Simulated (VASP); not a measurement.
# Ti2CuSb3 (P-4m2) in VASP: a series of runs, part 2 of 2

VASP 6.6.1. Earlier steps stand in the parts before.

**4. Single point, PBEsol (volume scaled by 0.94, then relaxed in part)**

INCAR

```
PREC = Accurate
ENCUT = 520
EDIFF = 1E-7
ISMEAR = 0
SIGMA = 0.1
LREAL = False
LASPH = True
NELM = 80
ALGO = Normal
ISIF = 2
LWAVE = False
LCHARG = False
GGA = PS
NBANDS = 34
```

KPOINTS

```
Automatic mesh
0
Gamma
  10 10 6
```

POSCAR

```
Ti2CuSb3
1.0
    3.6740508763      0.0000000000      0.0000000000
    0.0000000000      3.6740508763      0.0000000000
    0.0000000000      0.0000000000      7.9965343859
Ti Cu Sb
2 1 3
Direct
    0.0000000000      0.5000000000      0.7376035684
    0.5000000000      0.0000000000      0.2623964316
    0.0000000000      0.0000000000      0.0000000000
    0.0000000000      0.5000000000      0.3760994235
    0.5000000000      0.0000000000      0.6239005765
    0.5000000000      0.5000000000      0.0000000000
```

Potentials or basis: VASP PAW PBE potentials, release 64 (Ti_sv, Cu, Sb).

Launch:

```bash
$ cat potpaw_PBE.64/Ti_sv/POTCAR potpaw_PBE.64/Cu/POTCAR potpaw_PBE.64/Sb/POTCAR > POTCAR
$ mpirun -np 1 vasp_std > vasp.out
```

OUTCAR:

```text
PREC = Accurate
   ENCUT = 520
   EDIFF = 1E-7
   ISMEAR = 0
   LREAL = False
   LASPH = True
   NELM = 80
   ISIF = 2
   GGA = PS

 ion  position               nearest neighbor table
   1  0.000  0.500  0.738-   5 2.75   5 2.75   5 2.75   5 2.75   3 2.79   6 2.79   6 2.79   3 2.79
                             4 2.89
   2  0.500  0.000  0.262-   4 2.75   4 2.75   4 2.75   4 2.75   6 2.79   3 2.79   6 2.79   3 2.79
                             5 2.89
   3  0.000  0.000  0.000-   6 2.60   6 2.60   6 2.60   6 2.60   2 2.79   2 2.79   1 2.79   1 2.79

   4  0.000  0.500  0.376-   2 2.75   2 2.75   2 2.75   2 2.75   1 2.89   5 3.27   5 3.27   5 3.27
                             5 3.27   6 3.52   6 3.52
   5  0.500  0.000  0.624-   1 2.75   1 2.75   1 2.75   1 2.75   2 2.89   4 3.27   4 3.27   4 3.27
                             4 3.27   6 3.52   6 3.52
   6  0.500  0.500  0.000-   3 2.60   3 2.60   3 2.60   3 2.60   2 2.79   1 2.79   1 2.79   2 2.79
                             4 3.52   5 3.52   4 3.52   5 3.52

  LATTYP: Found a simple tetragonal cell.
 ALAT       =     3.6740508763
 C/A-ratio  =     2.1764898351

  Lattice vectors:

 A1 = (   3.6740508763,   0.0000000000,   0.0000000000)
[... 183 lines left out ...]

  energy without entropy =      -36.62049051  energy(sigma->0) =      -36.63298697

 E-fermi :  10.0200     XC(G=0): -11.6887

 val. band max:       10.0183060849   @ k =   0.2000   0.0000   0.0000
 cond. band min:      10.0199885830   @ k =   0.2000   0.2000   0.1667
 fundamental gap:      0.0016824981
 Fermi energy:        10.0199556677

 k-point     1 :       0.0000    0.0000    0.0000
  band No.  band energies     occupation
      1     -46.4698      2.00000
      2     -46.4693      2.00000
      3     -22.9085      2.00000
      4     -22.8960      2.00000
      5     -22.8886      2.00000
      6     -22.8886      2.00000
[... 877 lines left out ...]
     33      13.6314      0.00000
     34      14.3299      0.00000

 [... further k-points ...]
[... 5 lines left out ...]
  --------------------------------------------------------------------------------------
  -------------------------------------------------------------------------------------
  Total        5.1982854      5.1982854      5.1582231      0.0000000      0.0000000      0.0000000
  in kB       77.1575742     77.1575742     76.5629326      0.0000000      0.0000000      0.0000000
  external PRESSURE =      76.9593603 kB  Pullay stress =       0.0000000 kB

 VOLUME and BASIS-vectors are now :
 -----------------------------------------------------------------------------
  energy-cutoff  :      520.00
  volume of cell :      107.94
      direct lattice vectors                 reciprocal lattice vectors
     3.674050876  0.000000000  0.000000000     0.272179138  0.000000000  0.000000000
     0.000000000  3.674050876  0.000000000     0.000000000  0.272179138  0.000000000
     0.000000000  0.000000000  7.996534386     0.000000000  0.000000000  0.125054174

 POSITION                                       TOTAL-FORCE (eV/Angst)
 -----------------------------------------------------------------------------------
      0.00000      1.83703      5.89827        -0.000000     -0.000000      0.000720
      1.83703      0.00000      2.09826         0.000000     -0.000000     -0.000720
      0.00000      0.00000      0.00000         0.000000     -0.000000      0.000000
      0.00000      1.83703      3.00749         0.000000     -0.000000     -0.006747
      1.83703      0.00000      4.98904         0.000000     -0.000000      0.006747
      1.83703      1.83703      0.00000         0.000000      0.000000      0.000000
 -----------------------------------------------------------------------------------
    total drift:                                0.000000     -0.000000     -0.000000

  FREE ENERGIE OF THE ION-ELECTRON SYSTEM (eV)
  ---------------------------------------------------
  free  energy   TOTEN  =       -36.6454834271 eV

  energy  without entropy=      -36.6204905076  energy(sigma->0) =      -36.63298697
```

OSZICAR:

```text
N       E                     dE             d eps       ncg     rms          rms(c)
DAV:   1     0.511728047871E+03    0.51173E+03   -0.22255E+04  5712   0.163E+03
DAV:   2     0.194058321581E+02   -0.49232E+03   -0.47921E+03  5824   0.450E+02
DAV:   3    -0.343898209591E+02   -0.53796E+02   -0.51571E+02  8616   0.141E+02
DAV:   4    -0.408845477186E+02   -0.64947E+01   -0.64168E+01  9984   0.393E+01
DAV:   5    -0.413095118666E+02   -0.42496E+00   -0.42467E+00  7880   0.769E+00    0.198E+01
DAV:   6    -0.396408429915E+02    0.16687E+01   -0.65484E+01  8026   0.154E+02    0.108E+01
DAV:   7    -0.366064535677E+02    0.30344E+01   -0.18077E+01  8216   0.709E+01    0.490E+00
DAV:   8    -0.366694576842E+02   -0.63004E-01   -0.15356E+00  7150   0.689E+00    0.288E+00
DAV:   9    -0.366877102716E+02   -0.18253E-01   -0.34612E-01  9280   0.882E+00    0.175E+00
DAV:  10    -0.366458090993E+02    0.41901E-01   -0.24597E-01  8024   0.116E+01    0.504E-01
DAV:  11    -0.366459523543E+02   -0.14326E-03   -0.27459E-02  8912   0.230E+00    0.195E-01
DAV:  12    -0.366455182369E+02    0.43412E-03   -0.36732E-03  8824   0.628E-01    0.107E-01
DAV:  13    -0.366455033097E+02    0.14927E-04   -0.55889E-04  9468   0.403E-01    0.542E-02
DAV:  14    -0.366454871357E+02    0.16174E-04   -0.14486E-04  8824   0.189E-01    0.290E-02
DAV:  15    -0.366454849808E+02    0.21550E-05   -0.88709E-06  8332   0.175E-02    0.128E-02
DAV:  16    -0.366454835833E+02    0.13975E-05   -0.20452E-06  8056   0.283E-02    0.394E-03
DAV:  17    -0.366454834744E+02    0.10885E-06   -0.20562E-07  4470   0.649E-03    0.300E-03
DAV:  18    -0.366454834271E+02    0.47354E-07   -0.85954E-08  3544   0.379E-03
   1 F= -.36645483E+02 E0= -.36632987E+02  d E =-.249929E-01
```

It took 5.8 min on 1 thread of Oxide Virtual Turin-like, shared host; peak memory 0.38 GiB.

What came out:

```yaml
Free_energy: -36.6455 eV
Pressure: 7.7 GPa
Largest_force: 0.007 eV/Å
Band_gap_on_the_k_mesh: zero (band 25 reaches 10.84 eV, above the bottom of band 26 at 8.57 eV)
```

Forces in eV/Å, atoms in the order of the input:
```
Ti   0.000  0.000  0.001
Ti   0.000  0.000 -0.001
Cu   0.000  0.000  0.000
Sb   0.000  0.000 -0.007
Sb   0.000  0.000  0.007
Sb   0.000  0.000  0.000
```

Caveat: the cell differs from its parent crystal (volume scaled by 0.94, then relaxed in part); the PAW data sets were made with another functional, which shifts forces and pressure a little; spin-orbit coupling is left out, which moves the levels of the heavy elements.

**5. Single point, PBEsol (volume scaled by 0.97, then relaxed in part)**

INCAR

```
SYSTEM = Ti2CuSb3
PREC = Accurate
ENCUT = 520
EDIFF = 1E-6
ISMEAR = 0
SIGMA = 0.1
LREAL = .FALSE.
LASPH = .TRUE.
NELM = 60
ALGO = Normal
ISIF = 2
LWAVE = .FALSE.
LCHARG = .FALSE.
GGA = PS
NBANDS = 34
```

KPOINTS

```
Automatic mesh
0
G
  10 10 6
  0 0 0
```

POSCAR

```
Ti2CuSb3
1.0
    3.7117960707      0.0000000000      0.0000000000
    0.0000000000      3.7117960707      0.0000000000
    0.0000000000      0.0000000000      8.0847725464
Ti Cu Sb
2 1 3
Direct
    0.0000000000      0.5000000000      0.7375652693
    0.5000000000      0.0000000000      0.2624347307
    0.0000000000      0.0000000000      0.0000000000
    0.0000000000      0.5000000000      0.3756894350
    0.5000000000      0.0000000000      0.6243105650
    0.5000000000      0.5000000000      0.0000000000
```

Launch:

```bash
$ cat potpaw_PBE.64/Ti_sv/POTCAR potpaw_PBE.64/Cu/POTCAR potpaw_PBE.64/Sb/POTCAR > POTCAR
$ mpirun -np 1 vasp_std > vasp.out
```

It took 7.5 min on 1 thread of Oxide Virtual Turin-like, shared host; peak memory 0.39 GiB.

It converged, with:

- Free energy: -36.7668 eV
- Pressure: 3.6 GPa
- Largest force: 0.003 eV/Å
- Band gap on the k mesh: zero (band 25 reaches 10.38 eV, above the bottom of band 26 at 8.19 eV)

Forces in eV/Å, atoms in the order of the input:
```
Ti   0.000  0.000  0.000
Ti   0.000  0.000  0.000
Cu   0.000  0.000  0.000
Sb   0.000  0.000 -0.003
Sb   0.000  0.000  0.003
Sb   0.000  0.000  0.000
```

Levels at points of the mesh, in eV from the Fermi level:
```
           k point  band 23  band 24  band 25  band 26  band 27  band 28
(0.00, 0.00, 0.00)    -1.07    -0.77     0.69     0.69     0.92     1.11
(0.50, 0.00, 0.00)    -0.80    -0.76     0.42     0.47     0.83     1.68
(0.50, 0.50, 0.00)    -1.88    -1.80    -1.80    -1.35    -0.03     1.87
(0.00, 0.00, 0.50)    -0.95    -0.46     0.49     1.07     1.07     1.08
(0.50, 0.00, 0.50)    -1.19    -0.16     0.23     0.56     0.99     1.70
(0.50, 0.50, 0.50)    -1.69    -1.54    -1.24    -1.24    -0.07     1.82
```

Caveat: the cell differs from its parent crystal (volume scaled by 0.97, then relaxed in part); the PAW data sets were made with another functional, which shifts forces and pressure a little; spin-orbit coupling is left out, which moves the levels of the heavy elements.

**6. Single point, PBEsol**

This run uses another cell than the first one, of 19.14 Å³/atom, 1.136 times its volume.

INCAR

```
  PREC = Accurate
  ENCUT = 520
  EDIFF = 1E-7
  ISMEAR = 0
  SIGMA = 0.1
  LREAL = False
  LASPH = True
  NELM = 80
  ALGO = Normal
  ISIF = 2
  LWAVE = False
  LCHARG = False
  GGA = PS
  NBANDS = 34
```

KPOINTS

```
Automatic mesh
0
Gamma
  10 10 6
```

POSCAR

```
Ti2CuSb3
1.0
    3.7487213847      0.0000000000      0.0000000000
    0.0000000000      3.7487213847      0.0000000000
    0.0000000000      0.0000000000      8.1714280293
Ti Cu Sb
2 1 3
Direct
    0.0000000000      0.5000000000      0.7375011759
    0.5000000000      0.0000000000      0.2624988241
    0.0000000000      0.0000000000      0.0000000000
    0.0000000000      0.5000000000      0.3751423662
    0.5000000000      0.0000000000      0.6248576338
    0.5000000000      0.5000000000      0.0000000000
```

Potentials or basis: VASP PAW PBE potentials, release 64 (Ti_sv, Cu, Sb).

Launch:

```bash
$ cat potpaw_PBE.64/Ti_sv/POTCAR potpaw_PBE.64/Cu/POTCAR potpaw_PBE.64/Sb/POTCAR > POTCAR
$ mpirun -np 1 vasp_std > vasp.out
```

OUTCAR:

```text
PREC = Accurate
   ENCUT = 520
   EDIFF = 1E-7
   ISMEAR = 0
   LREAL = False
   LASPH = True
   NELM = 80
   ISIF = 2
   GGA = PS

 ion  position               nearest neighbor table
   1  0.000  0.500  0.738-   5 2.81   5 2.81   5 2.81   5 2.81   3 2.85   6 2.85   6 2.85   3 2.85
                             4 2.96
   2  0.500  0.000  0.262-   4 2.81   4 2.81   4 2.81   4 2.81   6 2.85   3 2.85   6 2.85   3 2.85
                             5 2.96
   3  0.000  0.000  0.000-   6 2.65   6 2.65   6 2.65   6 2.65   2 2.85   2 2.85   1 2.85   1 2.85

   4  0.000  0.500  0.375-   2 2.81   2 2.81   2 2.81   2 2.81   1 2.96   5 3.35   5 3.35   5 3.35
                             5 3.35   6 3.59   6 3.59
   5  0.500  0.000  0.625-   1 2.81   1 2.81   1 2.81   1 2.81   2 2.96   4 3.35   4 3.35   4 3.35
                             4 3.35   6 3.59   6 3.59
   6  0.500  0.500  0.000-   3 2.65   3 2.65   3 2.65   3 2.65   2 2.85   1 2.85   1 2.85   2 2.85
                             4 3.59   5 3.59   4 3.59   5 3.59

  LATTYP: Found a simple tetragonal cell.
 ALAT       =     3.7487213847
 C/A-ratio  =     2.1797907048

  Lattice vectors:

 A1 = (   3.7487213847,   0.0000000000,   0.0000000000)
 A2 = (   0.0000000000,   3.7487213847,   0.0000000000)
 A3 = (   0.0000000000,   0.0000000000,   8.1714280293)

Analysis of symmetry for initial positions (statically):
=====================================================================
 Subroutine PRICEL returns:
 Original cell was already a primitive cell.

 Routine SETGRP: Setting up the symmetry group for a
 simple tetragonal supercell.

 Subroutine GETGRP returns: Found  8 space group operations
 (whereof  8 operations were pure point group operations)
 out of a pool of 16 trial point group operations.

The static configuration has the point symmetry D_2d.

Analysis of symmetry for dynamics (positions and initial velocities):
=====================================================================
 Subroutine PRICEL returns:
 Original cell was already a primitive cell.
[... 133 lines left out ...]
   IALGO  =     38    algorithm
   IMIX   =      4    mixing-type and parameters
     AMIX     =   0.40;   BMIX     =  1.00
     AMIX_MAG =   1.60;   BMIX_MAG =  1.00
  volume/ion in A,a.u.               =      19.14       129.15
  Fermi-wavevector in a.u.,A,eV,Ry     =   1.240824  2.344817 20.948120  1.539643
  Thomas-Fermi vector in A             =   2.375248
   LORBIT       =      0    0 simple, 1 ext, 2 COOP (PROOUT), +10 PAW based schemes
   GGA     = PS    functional components
   LHFCALC =     F    Hartree Fock is set to
   AEXX    =    0.0000 exact exchange contribution
   IVDW    =     0    specifies the selected vdW correction
   LEPSILON=     F    determine dielectric tensor
   LRPA    =     F    only Hartree local field effects (RPA)
 non-spin polarized calculation
 Gauss-broadening in eV      SIGMA  =   0.10
  energy-cutoff  :      520.00
  volume of cell :      114.83
 maximum number of plane-waves:      3118
 NGX is ok and might be reduce to    28
   NGX = 13   NGY = 13   NGZ = 31

 number of electron      49.9999991 magnetization

 Free energy of the ion-electron system (eV)
  ---------------------------------------------------
  ext. energy  EPLUGINS =         0.00000000
  ---------------------------------------------------
  free energy    TOTEN  =       -36.80713349 eV

  energy without entropy =      -36.78052721  energy(sigma->0) =      -36.79383035

 E-fermi :   9.2105     XC(G=0): -11.3899

 val. band max:        9.2098050840   @ k =   0.2000   0.0000   0.0000
 cond. band min:       9.2145807509   @ k =   0.5000   0.2000   0.0000
 fundamental gap:      0.0047756669
 Fermi energy:         9.2104796795

 k-point     1 :       0.0000    0.0000    0.0000
  band No.  band energies     occupation
      1     -47.4543      2.00000
      2     -47.4540      2.00000
      3     -23.8698      2.00000
      4     -23.8614      2.00000
      5     -23.8601      2.00000
      6     -23.8601      2.00000
[... 877 lines left out ...]
     33      12.5317      0.00000
     34      13.1348      0.00000

 [... further k-points ...]
[... 5 lines left out ...]
  --------------------------------------------------------------------------------------
  -------------------------------------------------------------------------------------
  Total        0.1348866      0.1348866      0.0853080      0.0000000      0.0000000     -0.0000000
  in kB        1.8819811      1.8819811      1.1902436      0.0000000      0.0000000     -0.0000000
  external PRESSURE =       1.6514019 kB  Pullay stress =       0.0000000 kB

 VOLUME and BASIS-vectors are now :
 -----------------------------------------------------------------------------
  energy-cutoff  :      520.00
  volume of cell :      114.83
      direct lattice vectors                 reciprocal lattice vectors
     3.748721385  0.000000000  0.000000000     0.266757621  0.000000000  0.000000000
     0.000000000  3.748721385  0.000000000     0.000000000  0.266757621  0.000000000
     0.000000000  0.000000000  8.171428029     0.000000000  0.000000000  0.122377630

 POSITION                                       TOTAL-FORCE (eV/Angst)
 -----------------------------------------------------------------------------------
      0.00000      1.87436      6.02644         0.000000      0.000000     -0.001784
      1.87436      0.00000      2.14499        -0.000000     -0.000000      0.001784
      0.00000      0.00000      0.00000         0.000000     -0.000000      0.000000
      0.00000      1.87436      3.06545         0.000000      0.000000     -0.000063
      1.87436      0.00000      5.10598         0.000000      0.000000      0.000063
      1.87436      1.87436      0.00000         0.000000      0.000000      0.000000
 -----------------------------------------------------------------------------------
    total drift:                                0.000000      0.000000      0.000000

  FREE ENERGIE OF THE ION-ELECTRON SYSTEM (eV)
  ---------------------------------------------------
  free  energy   TOTEN  =       -36.8071334856 eV

  energy  without entropy=      -36.7805272090  energy(sigma->0) =      -36.79383035
```

OSZICAR:

```text
N       E                     dE             d eps       ncg     rms          rms(c)
DAV:   1     0.504538297740E+03    0.50454E+03   -0.22181E+04  5728   0.160E+03
DAV:   2     0.183605747805E+02   -0.48618E+03   -0.47336E+03  5864   0.444E+02
DAV:   3    -0.349633204574E+02   -0.53324E+02   -0.50934E+02  8664   0.139E+02
DAV:   4    -0.413278911708E+02   -0.63646E+01   -0.62900E+01  9968   0.386E+01
DAV:   5    -0.417584656334E+02   -0.43057E+00   -0.43025E+00  7934   0.762E+00    0.188E+01
DAV:   6    -0.397240021848E+02    0.20345E+01   -0.66290E+01  8116   0.145E+02    0.107E+01
DAV:   7    -0.367519926503E+02    0.29720E+01   -0.16819E+01  8080   0.625E+01    0.472E+00
DAV:   8    -0.368398327158E+02   -0.87840E-01   -0.15069E+00  9368   0.851E+00    0.240E+00
DAV:   9    -0.368293800618E+02    0.10453E-01   -0.35438E-01  8184   0.132E+01    0.128E+00
DAV:  10    -0.368115719697E+02    0.17808E-01   -0.18255E-01  8366   0.964E+00    0.661E-01
DAV:  11    -0.368070579548E+02    0.45140E-02   -0.35309E-02  8614   0.296E+00    0.133E-01
DAV:  12    -0.368071479699E+02   -0.90015E-04   -0.18048E-03  7274   0.292E-01    0.833E-02
DAV:  13    -0.368071258538E+02    0.22116E-04   -0.49934E-04  9462   0.243E-01    0.377E-02
DAV:  14    -0.368071351218E+02   -0.92680E-05   -0.57992E-05  8374   0.107E-01    0.103E-02
DAV:  15    -0.368071341468E+02    0.97491E-06   -0.95450E-06  8838   0.579E-02    0.114E-02
DAV:  16    -0.368071332883E+02    0.85857E-06   -0.34973E-06  7906   0.199E-02    0.304E-03
DAV:  17    -0.368071334880E+02   -0.19976E-06   -0.40249E-07  6772   0.838E-03    0.100E-03
DAV:  18    -0.368071334856E+02    0.24629E-08   -0.38518E-08  3386   0.354E-03
   1 F= -.36807133E+02 E0= -.36793830E+02  d E =-.266063E-01
```

stdout:

```text
POSCAR found type information on POSCAR TiCuSb
 POSCAR found :  3 types and       6 ions
 scaLAPACK will be used
 -----------------------------------------------------------------------------
|                                                                             |
|                                                                             |
|     You enforced a specific xc type in the INCAR file but a different       |
|     I HOPE YOU KNOW WHAT YOU ARE DOING!                                     |
|                                                                             |
 -----------------------------------------------------------------------------

 LDA part: xc-table for (Slater+PW92), standard interpolation
 POSCAR, INCAR and KPOINTS ok, starting setup
 FFT: planning ... GRIDC
 FFT: planning ... GRID_SOFT
 FFT: planning ... GRID
 WAVECAR not read
 entering main loop
```

Wall time 8.5 min (1 thread of Oxide Virtual Turin-like, shared host); peak memory 0.4 GiB.

Results:

* Free energy: -36.8071 eV
* Pressure: 0.2 GPa
* Band gap on the k mesh: zero (band 25 reaches 9.94 eV, above the bottom of band 26 at 7.83 eV)

Caveat: the PAW data sets were made with another functional, which shifts forces and pressure a little; spin-orbit coupling is left out, which moves the levels of the heavy elements.

**7. Overview**

| cell | gap on the mesh (eV) | pressure (GPa) | largest force (eV/Å) |
| --- | --- | --- | --- |
| a = 3.597, b = 3.597, c = 7.811 Å, 6 atoms | none | 18.4 | 0.01 |
| a = 3.636, b = 3.636, c = 7.905 Å, 6 atoms | none | 12.5 | 0.01 |
| a = 3.674, b = 3.674, c = 7.997 Å, 6 atoms | none | 7.7 | 0.01 |
| a = 3.712, b = 3.712, c = 8.085 Å, 6 atoms | none | 3.6 | - |
| a = 3.749, b = 3.749, c = 8.171 Å, 6 atoms | none | 0.2 | - |

Alike in all rows: task single point; level PBEsol; potentials or basis VASP PAW PBE potentials, release 64 (Ti_sv, Cu, Sb); no spin polarisation; k mesh 10 × 10 × 6; cutoff (eV) 520; smearing gaussian 0.1 eV.

Caveats: the PAW data sets were made with another functional, which shifts forces and pressure a little; spin-orbit coupling is left out, which moves the levels of the heavy elements.

Total energies depend on the potentials used, so only differences within one code and one set of settings carry meaning.
